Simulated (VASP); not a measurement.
# Re4F in VASP: further runs

Re4F is run at these levels: PBEsol; tasks: single point.

All numbers are computed with VASP 6.6.1; they aren't measurements. Logs are shortened: lines on timing, memory, paths and dates and some standing lists are left out, and cuts for length are marked.

### 1 The cell of the first run

The cell holds a slab with vacuum, 5 atoms: a = 2.744 Å, b = 2.744 Å, c = 24.821 Å, α = 90.00°, β = 90.00°, γ = 90.00°.

### 2 Single point, PBEsol

Input file INCAR:

```
SYSTEM = Re4F
PREC     = Accurate       ! precision mode
ENCUT    = 520            ! plane-wave cutoff, eV
EDIFF    = 1E-6           ! SCF threshold, eV
ISMEAR   = 0              ! smearing method
SIGMA    = 0.1            ! smearing width, eV
LREAL    = .False.        ! projectors in reciprocal space
LASPH    = .True.         ! aspherical terms in the spheres
NELM     = 60             ! most SCF steps
ALGO     = Normal         ! electronic algorithm
ISIF     = 2              ! what is computed and relaxed
LWAVE    = .False.        ! write WAVECAR
LCHARG   = .False.        ! write CHGCAR
LDIPOL   = .True.       
IDIPOL   = 3            
DIPOL    = 0.5 0.5 0.496
GGA      = PS             ! functional
NBANDS   = 26             ! bands
```

Input file KPOINTS:

```
regular mesh
0
Gamma
  10 10 1
  0 0 0
```

Input file POSCAR:

```
Re4F
1.0
    2.7439667418      0.0000000000      0.0000000000
    0.0000000000      2.7439667418      0.0000000000
    0.0000000000      0.0000000000     24.8208324714
Re F
4 1
Direct
    0.5000000000      0.5000000000      0.3424542674
    0.0000000000      0.0000000000      0.4206255975
    0.5000000000      0.5000000000      0.4980989734
    0.0000000000      0.0000000000      0.5724782792
    0.0000000000      0.0000000000      0.6471735335
```

Potentials or basis: VASP PAW PBE potentials, release 64 (Re, F).

On the command line:

```sh
> cat potpaw_PBE.64/Re/POTCAR potpaw_PBE.64/F/POTCAR > POTCAR
> mpirun -np 1 vasp_std > vasp.out
```

OUTCAR:

```text
SYSTEM = Re4F
   PREC = Accurate
   ENCUT = 520
   EDIFF = 1E-6
   ISMEAR = 0
   LREAL = .False.
   LASPH = .True.
   NELM = 60
   ISIF = 2
   GGA = PS

 ion  position               nearest neighbor table
   1  0.500  0.500  0.342-   2 2.74   2 2.74   2 2.74   2 2.74
   2  0.000  0.000  0.421-   3 2.73   3 2.73   3 2.73   3 2.73   1 2.74   1 2.74   1 2.74   1 2.74

   3  0.500  0.500  0.498-   4 2.68   4 2.68   4 2.68   4 2.68   2 2.73   2 2.73   2 2.73   2 2.73

   4  0.000  0.000  0.572-   5 1.85   3 2.68   3 2.68   3 2.68   3 2.68
   5  0.000  0.000  0.647-   4 1.85

  LATTYP: Found a simple tetragonal cell.
 ALAT       =     2.7439667418
 C/A-ratio  =     9.0456025189

  Lattice vectors:

 A1 = (   2.7439667418,   0.0000000000,   0.0000000000)
 A2 = (   0.0000000000,   2.7439667418,   0.0000000000)
 A3 = (   0.0000000000,   0.0000000000,  24.8208324714)

Analysis of symmetry for initial positions (statically):
=====================================================================
 Subroutine PRICEL returns:
 Original cell was already a primitive cell.

 Routine SETGRP: Setting up the symmetry group for a
 simple tetragonal supercell.

 Subroutine GETGRP returns: Found  8 space group operations
 (whereof  8 operations were pure point group operations)
 out of a pool of 16 trial point group operations.

The static configuration has the point symmetry C_4v.

Analysis of symmetry for dynamics (positions and initial velocities):
=====================================================================
 Subroutine PRICEL returns:
 Original cell was already a primitive cell.

 Routine SETGRP: Setting up the symmetry group for a
 simple tetragonal supercell.

 Subroutine GETGRP returns: Found  8 space group operations
 (whereof  8 operations were pure point group operations)
 out of a pool of 16 trial point group operations.

The dynamic configuration has the point symmetry C_4v.

 Subroutine INISYM returns: Found  8 space group operations
 (whereof  8 operations are pure point group operations),
 and found     1 'primitive' translations

----------------------------------------------------------------------------------------

                                     Primitive cell

  volume of cell :     186.8848

  direct lattice vectors                    reciprocal lattice vectors
     2.743966742  0.000000000  0.000000000     0.364435904  0.000000000  0.000000000
     0.000000000  2.743966742  0.000000000     0.000000000  0.364435904  0.000000000
     0.000000000  0.000000000 24.820832471     0.000000000  0.000000000  0.040288737

  length of vectors
     2.743966742  2.743966742 24.820832471     0.364435904  0.364435904  0.040288737

  position of ions in fractional coordinates (direct lattice)
     0.500000000  0.500000000  0.342454267
     0.000000000  0.000000000  0.420625597
     0.500000000  0.500000000  0.498098973
     0.000000000  0.000000000  0.572478279
     0.000000000  0.000000000  0.647173534

  ion indices of the primitive-cell ions
   primitive index   ion index
                 1           1
                 2           2
                 3           3
                 4           4
                 5           5

----------------------------------------------------------------------------------------

 KPOINTS: regular mesh

Automatic generation of k-mesh.
 Grid dimensions read from file:
 generate k-points for:   10   10    1

 Generating k-lattice:

  Cartesian coordinates                     Fractional coordinates (reciprocal lattice)
     0.036443590  0.000000000  0.000000000     0.100000000  0.000000000  0.000000000
     0.000000000  0.036443590  0.000000000     0.000000000  0.100000000  0.000000000
     0.000000000  0.000000000  0.040288737     0.000000000  0.000000000  1.000000000

  Length of vectors
     0.036443590  0.036443590  0.040288737

  Shift w.r.t. Gamma in fractional coordinates (k-lattice)
     0.000000000  0.000000000  0.000000000

 Subroutine IBZKPT returns following result:
 ===========================================

 Found     21 irreducible k-points:

 Following reciprocal coordinates:
            Coordinates               Weight
  0.000000  0.000000  0.000000      1.000000
  0.100000  0.000000  0.000000      4.000000
  0.200000  0.000000  0.000000      4.000000
  0.300000  0.000000  0.000000      4.000000
  0.400000  0.000000  0.000000      4.000000
  0.500000  0.000000  0.000000      2.000000
[... 13 lines left out ...]
  0.500000  0.400000  0.000000      4.000000
  0.500000  0.500000  0.000000      1.000000
   k-points           NKPTS =     21   k-points in BZ     NKDIM =     21   number of bands    NBANDS=     26
   number of dos      NEDOS =    301   number of ions     NIONS =      5
   total plane-waves  NPLWV =  76800
   dimension x,y,z NGX =    20 NGY =   20 NGZ =  192
   dimension x,y,z NGXF=    40 NGYF=   40 NGZF=  384
   ions per type =               4   1
   NGX,Y,Z   is equivalent  to a cutoff of  12.12, 12.12, 12.86 a.u.
   NGXF,Y,Z  is equivalent  to a cutoff of  24.23, 24.23, 25.72 a.u.
 SYSTEM =  Re4F
   PREC   = accura    normal or accurate (medium, high low for compatibility)
   ISTART =      0    job   : 0-new  1-cont  2-samecut
   ICHARG =      2    charge: 1-file 2-atom 10-const
   ISPIN  =      1    spin polarized calculation?
   LNONCOLLINEAR =      F non collinear calculations
   LSORBIT =      F    spin-orbit coupling
   LASPH  =      T    aspherical Exc in radial PAW
   ENCUT  =  520.0 eV  38.22 Ry    6.18 a.u.   5.10  5.10 46.15*2*pi/ulx,y,z
   NELM   =     60;   NELMIN=  2; NELMDL= -5     # of ELM steps
   EDIFF  = 0.1E-05   stopping-criterion for ELM
   LREAL  =      F    real-space projection
   EDIFFG = 0.1E-04   stopping-criterion for IOM
   NSW    =      0    number of steps for IOM
   IBRION =     -1    ionic relax: 0-MD 1-quasi-New 2-CG
   NFREE  =      0    steps in history (QN), initial steepest desc. (CG)
   ISIF   =      2    stress and relaxation
   ISYM   =      2    0-nonsym 1-usesym 2-fastsym
   POTIM  = 0.5000    time-step for ionic-motion
   TEBEG  =    0.0;   TEEND  =   0.0 temperature during run
   PSTRESS=    0.0 pullay stress
   NELECT =      35.0000    total number of electrons
   NUPDOWN=      -1.0000    fix difference up-down
   EMIN   =  10.00;   EMAX   =-10.00  energy-range for DOS
   EFERMI =   0.00;   METHOD = LEGACY
   ISMEAR =     0;   SIGMA  =   0.10  broadening in eV -4-tet -1-fermi 0-gaus
   EFERMI_NEDOS =   21; number of points for ismear=-14 and -15
   IALGO  =     38    algorithm
   IMIX   =      4    mixing-type and parameters
     AMIX     =   0.40;   BMIX     =  1.00
     AMIX_MAG =   1.60;   BMIX_MAG =  1.00
  volume/ion in A,a.u.               =      37.38       252.23
  Fermi-wavevector in a.u.,A,eV,Ry     =   0.936640  1.769994 11.936324  0.877295
  Thomas-Fermi vector in A             =   2.063670
   LORBIT       =      0    0 simple, 1 ext, 2 COOP (PROOUT), +10 PAW based schemes
   GGA     = PS    functional components
   LHFCALC =     F    Hartree Fock is set to
   AEXX    =    0.0000 exact exchange contribution
   IVDW    =     0    specifies the selected vdW correction
   LEPSILON=     F    determine dielectric tensor
   LRPA    =     F    only Hartree local field effects (RPA)
 non-spin polarized calculation
 Gauss-broadening in eV      SIGMA  =   0.10
  energy-cutoff  :      520.00
  volume of cell :      186.88
 maximum number of plane-waves:      5071
   NGX = 11   NGY = 11   NGZ = 93

 dipolmoment           0.000000      0.000000     -1.463952 electrons x Angstroem

 number of electron      34.9999999 magnetization

 dipolmoment           0.000000      0.000000      0.104762 electrons x Angstroem

 Free energy of the ion-electron system (eV)
  ---------------------------------------------------
  ext. energy  EPLUGINS =         0.00000000
  ---------------------------------------------------
  free energy    TOTEN  =       -54.77018616 eV

  energy without entropy =      -54.74255268  energy(sigma->0) =      -54.75636942

 E-fermi :  -1.3848     XC(G=0):  -5.5458

 val. band max:       -1.3914823120   @ k =   0.5000   0.3000   0.0000
 cond. band min:      -1.3831229316   @ k =   0.1000   0.0000   0.0000
 fundamental gap:      0.0083593804
 Fermi energy:        -1.3848309088

 k-point     1 :       0.0000    0.0000    0.0000
  band No.  band energies     occupation
      1     -24.9683      2.00000
      2     -10.9509      2.00000
      3      -9.1574      2.00000
      4      -8.2433      2.00000
      5      -7.6228      2.00000
      6      -7.2208      2.00000
[... 18 lines left out ...]
     25       1.6355      0.00000
     26       2.3303      0.00000

 k-point     2 :       0.1000    0.0000    0.0000
  band No.  band energies     occupation
      1     -24.9449      2.00000
      2     -10.6616      2.00000
      3      -8.9280      2.00000
      4      -8.0410      2.00000
      5      -7.3806      2.00000
      6      -7.1570      2.00000
[... 18 lines left out ...]
     25       1.3013      0.00000
     26       2.1516      0.00000

 k-point     3 :       0.2000    0.0000    0.0000
  band No.  band energies     occupation
      1     -24.8831      2.00000
      2      -9.8840      2.00000
      3      -8.4375      2.00000
      4      -7.6181      2.00000
      5      -7.1639      2.00000
      6      -6.9359      2.00000
[... 485 lines left out ...]
 k-point    20 :       0.5000    0.4000    0.0000
  band No.  band energies     occupation
      1     -24.5170      2.00000
      2      -8.0240      2.00000
      3      -7.6403      2.00000
      4      -7.4690      2.00000
      5      -7.3234      2.00000
      6      -6.7384      2.00000
[... 18 lines left out ...]
     25       4.1794      0.00000
     26       4.2944      0.00000

 k-point    21 :       0.5000    0.5000    0.0000
  band No.  band energies     occupation
      1     -24.4950      2.00000
      2      -8.1475      2.00000
      3      -7.8334      2.00000
      4      -7.4739      2.00000
      5      -7.4739      2.00000
      6      -6.8188      2.00000
[... 18 lines left out ...]
     25       3.3711      0.00000
     26       3.4596      0.00000

------------------------ aborting loop because EDIFF is reached ----------------------------------------

 vacuum level on the upper side and lower side of the slab       (xc-potential included)         0.807        -1.453

  FORCE on cell =-STRESS in cart. coord.  units (eV):
  Direction    XX          YY          ZZ          XY          YZ          ZX
  --------------------------------------------------------------------------------------
  -------------------------------------------------------------------------------------
  Total       -2.7093522     -2.7093522     -0.9885394      0.0000000      0.0000000      0.0000000
  in kB      -23.2274754    -23.2274754     -8.4748210      0.0000000      0.0000000      0.0000000
  external PRESSURE =     -18.3099239 kB  Pullay stress =       0.0000000 kB

 VOLUME and BASIS-vectors are now :
 -----------------------------------------------------------------------------
  energy-cutoff  :      520.00
  volume of cell :      186.88
      direct lattice vectors                 reciprocal lattice vectors
     2.743966742  0.000000000  0.000000000     0.364435904  0.000000000  0.000000000
     0.000000000  2.743966742  0.000000000     0.000000000  0.364435904  0.000000000
     0.000000000  0.000000000 24.820832471     0.000000000  0.000000000  0.040288737

 POSITION                                       TOTAL-FORCE (eV/Angst)
 -----------------------------------------------------------------------------------
      1.37198      1.37198      8.50000        -0.000000      0.000000      0.987864
      0.00000      0.00000     10.44028        -0.000000      0.000000     -1.067110
      1.37198      1.37198     12.36323        -0.000000      0.000000      0.134919
      0.00000      0.00000     14.20939        -0.000000      0.000000     -0.595111
      0.00000      0.00000     16.06339         0.000000      0.000000      0.539438
 -----------------------------------------------------------------------------------
    total drift:                               -0.000000      0.000000     -0.002483

  FREE ENERGIE OF THE ION-ELECTRON SYSTEM (eV)
  ---------------------------------------------------
  free  energy   TOTEN  =       -54.7701861554 eV

  energy  without entropy=      -54.7425526775  energy(sigma->0) =      -54.75636942

 vacuum level on the upper side and lower side of the slab         5.702         3.357
```

It took 2.9 min on 1 thread of AMD EPYC 9R14 (Zen 4), shared host; peak memory 0.27 GiB.

What came out:

```yaml
Free_energy: -54.7702 eV
Largest_force: 1.067 eV/Å
Band_gap_on_the_k_mesh: zero (an odd number of electrons rules out a gap without spin polarisation)
```

Forces on the atoms (eV/Å):
```
Re   0.000  0.000  0.988
Re   0.000  0.000 -1.067
Re   0.000  0.000  0.135
Re   0.000  0.000 -0.595
F    0.000  0.000  0.539
```

Levels at points of the mesh, in eV from the Fermi level:
```tsv
k point	band 15	band 16	band 17	band 18	band 19	band 20	band 21	band 22
(0.00, 0.00, 0.00)	-1.26	-0.10	-0.10	0.18	0.70	1.40	1.90	1.90
(0.50, 0.00, 0.00)	-1.56	-1.22	-0.77	-0.46	0.27	0.87	1.88	1.90
(0.50, 0.50, 0.00)	0.88	1.91	2.29	2.29	2.95	4.41	4.50	4.56
```

Caveat: the PAW data sets were made with another functional, which shifts forces and pressure a little; spin-orbit coupling is left out, which moves the levels of the heavy elements.

### 3 Single point, PBEsol

Input file INCAR:

```
SYSTEM = Re4F
ALGO = Normal ; DIPOL = 0.5 0.5 0.499
EDIFF = 1E-6 ; ENCUT = 520
GGA = PS ; IDIPOL = 3
ISIF = 2 ; ISMEAR = 0
LASPH = .TRUE. ; LCHARG = .FALSE.
LDIPOL = .TRUE. ; LREAL = .FALSE.
LWAVE = .FALSE. ; NBANDS = 26
NELM = 80 ; PREC = Accurate
SIGMA = 0.1
```

Input file KPOINTS:

```
k-points
0
G
  10 10 1
  0 0 0
```

POSCAR: that of step 2 with these lines changed.

```diff
@@ -12,2 +12,2 @@
     0.0000000000      0.0000000000      0.5724782792
-    0.0000000000      0.0000000000      0.6471735335
+    0.0000000000      0.0000000000      0.6592601547
```

Potentials or basis: VASP PAW PBE potentials, release 64 (Re, F).

On the command line:

```sh
> cat potpaw_PBE.64/Re/POTCAR potpaw_PBE.64/F/POTCAR > POTCAR
> mpirun -np 1 vasp_std > vasp.out
```

OUTCAR:

```text
SYSTEM = Re4F
   EDIFF = 1E-6
   ENCUT = 520
   GGA = PS
   ISIF = 2
   ISMEAR = 0
   LASPH = .TRUE.
   LREAL = .FALSE.
   NELM = 80
   PREC = Accurate

 ion  position               nearest neighbor table
   1  0.500  0.500  0.342-   2 2.74   2 2.74   2 2.74   2 2.74
   2  0.000  0.000  0.421-   3 2.73   3 2.73   3 2.73   3 2.73   1 2.74   1 2.74   1 2.74   1 2.74

   3  0.500  0.500  0.498-   4 2.68   4 2.68   4 2.68   4 2.68   2 2.73   2 2.73   2 2.73   2 2.73

   4  0.000  0.000  0.572-   5 2.15   3 2.68   3 2.68   3 2.68   3 2.68
   5  0.000  0.000  0.659-   4 2.15

[... 813 lines left out ...]
  -------------------------------------------------------------------------------------
  Total       -3.3046863     -3.3046863    -11.5179537      0.0000000      0.0000000      0.0000000
  in kB      -28.3313187    -28.3313187    -98.7442647      0.0000000      0.0000000      0.0000000
  external PRESSURE =     -51.8023007 kB  Pullay stress =       0.0000000 kB

 VOLUME and BASIS-vectors are now :
 -----------------------------------------------------------------------------
  energy-cutoff  :      520.00
  volume of cell :      186.88
      direct lattice vectors                 reciprocal lattice vectors
     2.743966742  0.000000000  0.000000000     0.364435904  0.000000000  0.000000000
     0.000000000  2.743966742  0.000000000     0.000000000  0.364435904  0.000000000
     0.000000000  0.000000000 24.820832471     0.000000000  0.000000000  0.040288737

 POSITION                                       TOTAL-FORCE (eV/Angst)
 -----------------------------------------------------------------------------------
      1.37198      1.37198      8.50000         0.000000      0.000000      0.951714
      0.00000      0.00000     10.44028         0.000000      0.000000     -1.084404
      1.37198      1.37198     12.36323         0.000000      0.000000      0.338794
      0.00000      0.00000     14.20939         0.000000      0.000000      4.156576
      0.00000      0.00000     16.36339         0.000000     -0.000000     -4.362680
 -----------------------------------------------------------------------------------
    total drift:                                0.000000     -0.000000      0.000285

  FREE ENERGIE OF THE ION-ELECTRON SYSTEM (eV)
  ---------------------------------------------------
  free  energy   TOTEN  =       -53.9751768358 eV

  energy  without entropy=      -53.9484540077  energy(sigma->0) =      -53.96181542

 vacuum level on the upper side and lower side of the slab         7.361         2.813
```

stdout:

```text
POSCAR found type information on POSCAR ReF
 POSCAR found :  2 types and       5 ions
 scaLAPACK will be used
 -----------------------------------------------------------------------------
|                                                                             |
|                                                                             |
|     You enforced a specific xc type in the INCAR file but a different       |
|     I HOPE YOU KNOW WHAT YOU ARE DOING!                                     |
|                                                                             |
 -----------------------------------------------------------------------------

 LDA part: xc-table for (Slater+PW92), standard interpolation
 POSCAR, INCAR and KPOINTS ok, starting setup
 FFT: planning ... GRIDC
 FFT: planning ... GRID_SOFT
 FFT: planning ... GRID
 WAVECAR not read
 entering main loop
```

Wall time 3.3 min (1 thread of AMD EPYC 9R14 (Zen 4), shared host); peak memory 0.27 GiB.

What came out:

- Free energy: -53.9752 eV
- Largest force: 4.363 eV/Å
- Band gap on the k mesh: zero (an odd number of electrons rules out a gap without spin polarisation)

Forces in eV/Å, atoms in the order of the input:
```
Re   0.000  0.000  0.952
Re   0.000  0.000 -1.084
Re   0.000  0.000  0.339
Re   0.000  0.000  4.157
F    0.000  0.000 -4.363
```

Caveat: the PAW data sets were made with another functional, which shifts forces and pressure a little; spin-orbit coupling is left out, which moves the levels of the heavy elements.

(Continued in part 2 of 2.)

The gap in the log of VASP goes by the Fermi energy; the results here count the filled bands.